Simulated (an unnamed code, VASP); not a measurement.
**One calculation of BiAu, two programs**

```
Bi Au
1.0
     2.22316   -2.20095    0.00000
     2.22316    2.20095    0.00000
    -0.16568    0.00000    5.70356
Bi Au
1 1
Direct
  0.00000 0.00000 0.50000
  0.00000 0.00000 0.00000
```

The cell comes from a database or a generator and needn't be the stable form of this composition.

Alike in both runs: task relaxation of cell and atoms; functional PBEsol; k mesh 14 × 14 × 8; occupations gaussian, width 0.1 eV; no spin polarisation.

```csv
,VASP,unnamed code
version,VASP 6.6.1,unnamed code
potentials or method,"VASP PAW PBE potentials, release 64 (Bi_d, Au)","scalar-relativistic, plane waves, PAW"
plane-wave cutoff (eV),600,420
valence electrons in the cell,26,34
```

|  | VASP | unnamed code | unnamed code less VASP |
| --- | --- | --- | --- |
| gap on the k mesh at the Fermi level, each at its own relaxed structure (eV) | none | none | - |
| relaxed volume (Å³/atom) | 26.31 | 26.31 | -0.002 |
| relaxed cell length with the largest relative difference (Å) | 5.597 | 5.593 | -0.0037 |
| energy change over the relaxation (meV/atom) | -19 | -19 | -0.2 |

A gap of «none» marks a metal or a gap that the smearing closes. The two sets of potentials don't hold the same shells in valence.

Caveats: the PAW data sets were made with another functional, which shifts forces and pressure a little (VASP); spin-orbit coupling is left out, which moves the levels of the heavy elements.

Cost of the runs:

- unnamed code: 6.1 min of wall time on 1 thread of an Intel Xeon at 2.5 GHz (Skylake/Cascade Lake), started by `dft run input.yaml --threads 1 --pin off --max-ram 2560MiB --backend cpu --events-out ev --progress --plain --runs-dir out`.

Each run was timed once on a shared host, so it is rough. The unnamed code's time covers its whole relaxation, of 7 steps. The unnamed code was a development build.
